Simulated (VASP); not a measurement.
# Na5Li3H8O8 (P1) in VASP: single point with PBE+D3(BJ)

Aim: the single point of Na5Li3H8O8 with PBE+D3(BJ).

Everything below comes from runs of VASP 6.6.1. Logs are shortened: lines on timing, memory, paths and dates and some standing lists are left out, and cuts for length are marked.

### 1 The cell of the first run

The typed cell holds 24 atoms: a = 6.622 Å, b = 6.574 Å, c = 5.106 Å, α = 92.20°, β = 104.34°, γ = 83.86°.

### 2 Single point, PBE+D3(BJ)

Input file INCAR:

```
SYSTEM = Na5Li3H8O8
PREC     = Accurate       ! precision mode
ENCUT    = 520            ! plane-wave cutoff, eV
EDIFF    = 1E-7           ! SCF threshold, eV
ISMEAR   = -1             ! smearing method
SIGMA    = 0.05           ! smearing width, eV
LREAL    = Auto         
LASPH    = .TRUE.         ! aspherical terms in the spheres
NELM     = 100            ! most SCF steps
ALGO     = Normal         ! electronic algorithm
ISIF     = 2              ! what is computed and relaxed
LWAVE    = .FALSE.        ! write WAVECAR
LCHARG   = .TRUE.         ! write CHGCAR
GGA      = PE             ! functional
IVDW     = 12             ! dispersion correction
LELF     = .TRUE.         ! ELF
LVHAR    = .TRUE.       
NBANDS   = 68             ! bands
```

Input file KPOINTS:

```
Automatic mesh
0
G
  2 2 2
  0 0 0
```

Input file POSCAR:

```
Na5Li3H8O8
1.0
    6.6129627300      0.3478739907     -0.0003207355
    0.3582738079      6.5642255345     -0.0383783503
   -1.2610786990     -0.0981687463      4.9469934299
H Li Na O
8 3 5 8
Direct
    0.0025031697      0.0663851389      0.6501138054
   -0.0139371366      0.5977332345      0.5843795541
    0.5623388784      0.1556023734      0.5863462591
    0.5355640067      0.6694308158      0.5976185280
    0.5119016408      0.4130305194      0.3540436888
    0.5086642878      0.9082900226      0.3861701279
    0.9612879205      0.3272622664      0.4258706774
    0.9305831962      0.8494359700      0.4075619887
    0.6860481369      0.1562831419      0.1515254240
    0.6765283686      0.6598369487      0.1685873354
    0.8014770817      0.8382518137      0.8388038903
    0.1603333337      0.1028687236      0.2259884817
    0.1523008705      0.6135418143      0.2062626369
    0.3521427616      0.3834048244      0.7930474221
    0.3457856408      0.8854938521      0.8112700526
    0.8396858733      0.3703358665      0.8059878900
    0.1065863534      0.1628533261      0.7089182603
    0.0535096493      0.6820265668      0.7362652885
    0.6288892045      0.0961928712      0.7643797606
    0.5931062826      0.6225556367      0.7848584861
    0.4286750349      0.3057492183      0.2645611288
    0.4264968299      0.8050119186      0.2819649501
    0.8781693695      0.4052604992      0.2670198166
    0.8700032452      0.8956536372      0.2221395468
```

Potentials or basis: VASP PAW PBE potentials, release 64 (H, Li_sv, Na_pv, O).

Run with:

```bash
> cat potpaw_PBE.64/H/POTCAR potpaw_PBE.64/Li_sv/POTCAR potpaw_PBE.64/Na_pv/POTCAR potpaw_PBE.64/O/POTCAR > POTCAR
> mpirun -np 1 vasp_std > vasp.out
```

OUTCAR:

```text
SYSTEM = Na5Li3H8O8
   PREC = Accurate
   ENCUT = 520
   EDIFF = 1E-7
   ISMEAR = -1
   LREAL = Auto
   LASPH = .TRUE.
   NELM = 100
   ISIF = 2
   GGA = PE
   IVDW = 12
 IVDW          = 12

 ion  position               nearest neighbor table
   1  0.003  0.066  0.650-  17 0.97
   2  0.986  0.598  0.584-  18 0.98
   3  0.562  0.156  0.586-  19 0.98
   4  0.536  0.669  0.598-  20 0.99
   5  0.512  0.413  0.354-  21 0.97
   6  0.509  0.908  0.386-  22 0.97
   7  0.961  0.327  0.426-  23 0.99
   8  0.931  0.849  0.408-  24 0.98
   9  0.686  0.156  0.152-  19 1.95  24 1.98  21 2.07  23 2.16
  10  0.677  0.660  0.169-  20 1.91  22 2.02  23 2.02  24 2.08  11 2.44
  11  0.801  0.838  0.839-  24 1.93  19 1.94  18 2.03  20 2.05  10 2.44
  12  0.160  0.103  0.226-  21 2.30
  13  0.152  0.614  0.206-  22 2.27  18 2.37
  14  0.352  0.383  0.793-  17 2.25  20 2.37
  15  0.346  0.885  0.811-  17 2.27  20 2.27
  16  0.840  0.370  0.806-  20 2.19  17 2.26  23 2.31  19 2.37
  17  0.107  0.163  0.709-   1 0.97  14 2.25  16 2.26  15 2.27
  18  0.054  0.682  0.736-   2 0.98  11 2.03  13 2.37
  19  0.629  0.096  0.764-   3 0.98  11 1.94   9 1.95  16 2.37
  20  0.593  0.623  0.785-   4 0.99  10 1.91  11 2.05  16 2.19  15 2.27  14 2.37
  21  0.429  0.306  0.265-   5 0.97   9 2.07  12 2.30
  22  0.426  0.805  0.282-   6 0.97  10 2.02  13 2.27
  23  0.878  0.405  0.267-   7 0.99  10 2.02   9 2.16  16 2.31
  24  0.870  0.896  0.222-   8 0.98  11 1.93   9 1.98  10 2.08

  LATTYP: Found a triclinic cell.
 ALAT       =     6.5741075354
 B/A-ratio  =     1.2894902996
 C/A-ratio  =     1.9362026484
 COS(alpha) =     0.0260914920
 COS(beta)  =     0.5413390184
 COS(gamma) =     0.7985768825

  Lattice vectors:

 A1 = (  -0.3582738079,  -6.5642255345,   0.0383783503)
 A2 = (  -1.6193525069,  -6.6623942808,   4.9853717802)
 A3 = (  -4.4490791399,  -6.7157620326,  -9.8552877740)

Analysis of symmetry for initial positions (statically):
=====================================================================
 Subroutine PRICEL returns:
 Original cell was already a primitive cell.

 Routine SETGRP: Setting up the symmetry group for a
 triclinic supercell.

 Subroutine GETGRP returns: Found  1 space group operations
 (whereof  1 operations were pure point group operations)
 out of a pool of  2 trial point group operations.

The static configuration has the point symmetry C_1 .

[... 141 lines left out ...]
   EDIFFG = 0.1E-05   stopping-criterion for IOM
   NSW    =      0    number of steps for IOM
   IBRION =     -1    ionic relax: 0-MD 1-quasi-New 2-CG
   NFREE  =      0    steps in history (QN), initial steepest desc. (CG)
   ISIF   =      2    stress and relaxation
   ISYM   =      2    0-nonsym 1-usesym 2-fastsym
   POTIM  = 0.5000    time-step for ionic-motion
   TEBEG  =    0.0;   TEEND  =   0.0 temperature during run
   PSTRESS=    0.0 pullay stress
   NELECT =     100.0000    total number of electrons
   NUPDOWN=      -1.0000    fix difference up-down
   EMIN   =  10.00;   EMAX   =-10.00  energy-range for DOS
   EFERMI =   0.00;   METHOD = LEGACY
   ISMEAR =    -1;   SIGMA  =   0.05  broadening in eV -4-tet -1-fermi 0-gaus
   EFERMI_NEDOS =   21; number of points for ismear=-14 and -15
   IALGO  =     38    algorithm
   IMIX   =      4    mixing-type and parameters
     AMIX     =   0.40;   BMIX     =  1.00
     AMIX_MAG =   1.60;   BMIX_MAG =  1.00
  volume/ion in A,a.u.               =       8.92        60.21
  Fermi-wavevector in a.u.,A,eV,Ry     =   1.270159  2.400252 21.950325  1.613303
  Thomas-Fermi vector in A             =   2.403161
   LORBIT       =      0    0 simple, 1 ext, 2 COOP (PROOUT), +10 PAW based schemes
   GGA     = PE    functional components
   LHFCALC =     F    Hartree Fock is set to
   AEXX    =    0.0000 exact exchange contribution
   IVDW    =    12    specifies the selected vdW correction
   LEPSILON=     F    determine dielectric tensor
   LRPA    =     F    only Hartree local field effects (RPA)
 non-spin polarized calculation
  energy-cutoff  :      520.00
  volume of cell :      214.12
 maximum number of plane-waves:      5792
 NGX is ok and might be reduce to    50
   NGX = 25   NGY = 25   NGZ = 19

 number of electron     100.0000000 magnetization

 number of electron      99.9999994 magnetization

 Free energy of the ion-electron system (eV)
  ---------------------------------------------------
  ext. energy  EPLUGINS =         0.00000000
  ---------------------------------------------------
  free energy    TOTEN  =      -112.41169616 eV

  energy without entropy =     -112.41169616  energy(sigma->0) =     -112.41169616

 E-fermi :   1.0971     XC(G=0):  -9.1686

 val. band max:       -0.1725704512   @ k =  -0.0000  -0.0000   0.5000
 cond. band min:       3.8401830388   @ k =   0.0000   0.0000   0.0000
 fundamental gap:      4.0127534900
 Fermi energy:         1.0971239191

 k-point     1 :       0.0000    0.0000    0.0000
  band No.  band energies     occupation
      1     -42.7822      2.00000
      2     -42.7770      2.00000
      3     -42.4896      2.00000
      4     -21.4707      2.00000
      5     -21.4513      2.00000
      6     -21.4298      2.00000
[... 509 lines left out ...]
     61      10.0820      0.00000
     62      10.3308      0.00000
 [bands above 62 left out]

------------------------ aborting loop because EDIFF is reached ----------------------------------------

 Edisp (eV)   -3.40484

 E8    (eV) :    -1.2712

  FORCE on cell =-STRESS in cart. coord.  units (eV):
  Direction    XX          YY          ZZ          XY          YZ          ZX
  --------------------------------------------------------------------------------------
  -------------------------------------------------------------------------------------
  Total      -0.04033    -0.03433     0.22167     0.08078    -0.08135     0.21264
  in kB      -0.30179    -0.25685     1.65867     0.60448    -0.60873     1.59112
  external pressure =        0.37 kB  Pullay stress =        0.00 kB

 VOLUME and BASIS-vectors are now :
 -----------------------------------------------------------------------------
  energy-cutoff  :      520.00
  volume of cell :      214.12
      direct lattice vectors                 reciprocal lattice vectors
     6.612962730  0.347873991 -0.000320736     0.151643572 -0.008051593  0.038496931
     0.358273808  6.564225535 -0.038378350    -0.008037203  0.152785312  0.000983061
    -1.261078699 -0.098168746  4.946993430    -0.000052520  0.001184773  0.202153104

 POSITION                                       TOTAL-FORCE (eV/Angst)
 -----------------------------------------------------------------------------------
     -0.77951      0.37282      3.21356        -0.098379     -0.092445     -0.043465
      5.99800      4.20931      2.86767        -0.040457     -0.058786     -0.098850
      3.03505      1.15947      2.89450        -0.018019      0.037175     -0.095291
      3.02786      4.52194      2.93055        -0.012629      0.028890     -0.097375
      3.08669      2.85455      1.73544         0.074648      0.107742      0.066537
      3.20220      6.10126      1.87536         0.069189      0.085909      0.061590
[... 16 lines left out ...]
      5.61576      2.93950      1.30511        -0.040814      0.049607     -0.064653
      5.79405      6.16012      1.06427        -0.012797      0.013063     -0.077599
 -----------------------------------------------------------------------------------
    total drift:                                0.003260     -0.000410     -0.010845

  FREE ENERGIE OF THE ION-ELECTRON SYSTEM (eV)
  ---------------------------------------------------
  free  energy   TOTEN  =      -115.8165320529 eV

  energy  without entropy=     -115.8165320528  energy(sigma->0) =     -115.81653205
```

OSZICAR:

```text
N       E                     dE             d eps       ncg     rms          rms(c)
DAV:   1     0.124893443664E+04    0.12489E+04   -0.48108E+04  1088   0.172E+03
DAV:   2     0.842285112097E+02   -0.11647E+04   -0.10841E+04  1160   0.487E+02
DAV:   3    -0.111274304546E+03   -0.19550E+03   -0.19121E+03  1280   0.199E+02
DAV:   4    -0.125956935281E+03   -0.14683E+02   -0.14535E+02  1496   0.543E+01
DAV:   5    -0.127736220445E+03   -0.17793E+01   -0.17715E+01  1984   0.130E+01    0.221E+01
DAV:   6    -0.112477483984E+03    0.15259E+02   -0.49482E+01  1516   0.440E+01    0.727E+00
DAV:   7    -0.112603196429E+03   -0.12571E+00   -0.51748E+00  1552   0.949E+00    0.522E+00
DAV:   8    -0.112481140404E+03    0.12206E+00   -0.12804E+00  1472   0.603E+00    0.193E+00
DAV:   9    -0.112406529009E+03    0.74611E-01   -0.32971E-01  1360   0.262E+00    0.383E-01
DAV:  10    -0.112410615678E+03   -0.40867E-02   -0.30579E-02  1336   0.804E-01    0.196E-01
DAV:  11    -0.112411389092E+03   -0.77341E-03   -0.23779E-03  1600   0.276E-01    0.986E-02
DAV:  12    -0.112411639327E+03   -0.25024E-03   -0.10054E-03  1424   0.187E-01    0.300E-02
DAV:  13    -0.112411688925E+03   -0.49599E-04   -0.20431E-04  1384   0.642E-02    0.196E-02
DAV:  14    -0.112411694787E+03   -0.58612E-05   -0.36555E-05  1512   0.287E-02    0.800E-03
DAV:  15    -0.112411695839E+03   -0.10523E-05   -0.46794E-06  1504   0.114E-02    0.407E-03
DAV:  16    -0.112411695937E+03   -0.97797E-07   -0.18687E-06  1264   0.677E-03    0.176E-03
DAV:  17    -0.112411696106E+03   -0.16898E-06   -0.37684E-07  1128   0.374E-03    0.119E-03
DAV:  18    -0.112411696157E+03   -0.51669E-07   -0.66084E-08   784   0.191E-03
   1 F= -.11581653E+03 E0= -.11581653E+03  d E =-.942579E-11
```

stdout:

```text
POSCAR found type information on POSCAR H LiNaO
 POSCAR found :  4 types and      24 ions
 scaLAPACK will be used
 LDA part: xc-table for (Slater+PW92), standard interpolation
 POSCAR, INCAR and KPOINTS ok, starting setup
 FFT: planning ... GRIDC
 FFT: planning ... GRID_SOFT
 FFT: planning ... GRID
 WAVECAR not read
 entering main loop
```

Run time: 3.1 min. Hardware: 1 thread of Intel Xeon Platinum 8488C (Sapphire Rapids), shared host; peak memory 0.34 GiB.

What came out:

| Quantity | Value |
| --- | --- |
| Free energy | -115.8165 eV |
| Largest force | 0.147 eV/Å |
| Band gap on the k mesh | 4.01 eV (least direct gap 4.10 eV) |
| Dispersion energy per atom | -0.142 eV |

Forces on the atoms (eV/Å):
```
H   -0.098 -0.092 -0.043
H   -0.040 -0.059 -0.099
H   -0.018  0.037 -0.095
H   -0.013  0.029 -0.097
H    0.075  0.108  0.067
H    0.069  0.086  0.062
H    0.018 -0.055  0.078
H    0.003 -0.012  0.098
Li   0.006 -0.010 -0.001
Li   0.015  0.003 -0.011
Li   0.005 -0.003  0.024
Na  -0.004 -0.009 -0.022
Na  -0.006  0.000 -0.021
Na   0.006  0.008  0.011
Na   0.009 -0.013  0.017
Na  -0.001  0.001  0.019
O    0.084  0.075  0.040
O    0.041  0.056  0.089
O    0.008 -0.034  0.060
O    0.020 -0.021  0.091
O   -0.070 -0.091 -0.058
O   -0.056 -0.067 -0.065
O   -0.041  0.050 -0.065
O   -0.013  0.013 -0.078
```

Caveat: the k points lie up to 0.64 Å⁻¹ apart; the cutoff is under 1.25 times the usual one of these potentials, so pressure, stress and relaxed cells hold a basis-set (Pulay) error. A k mesh can miss the band edges.
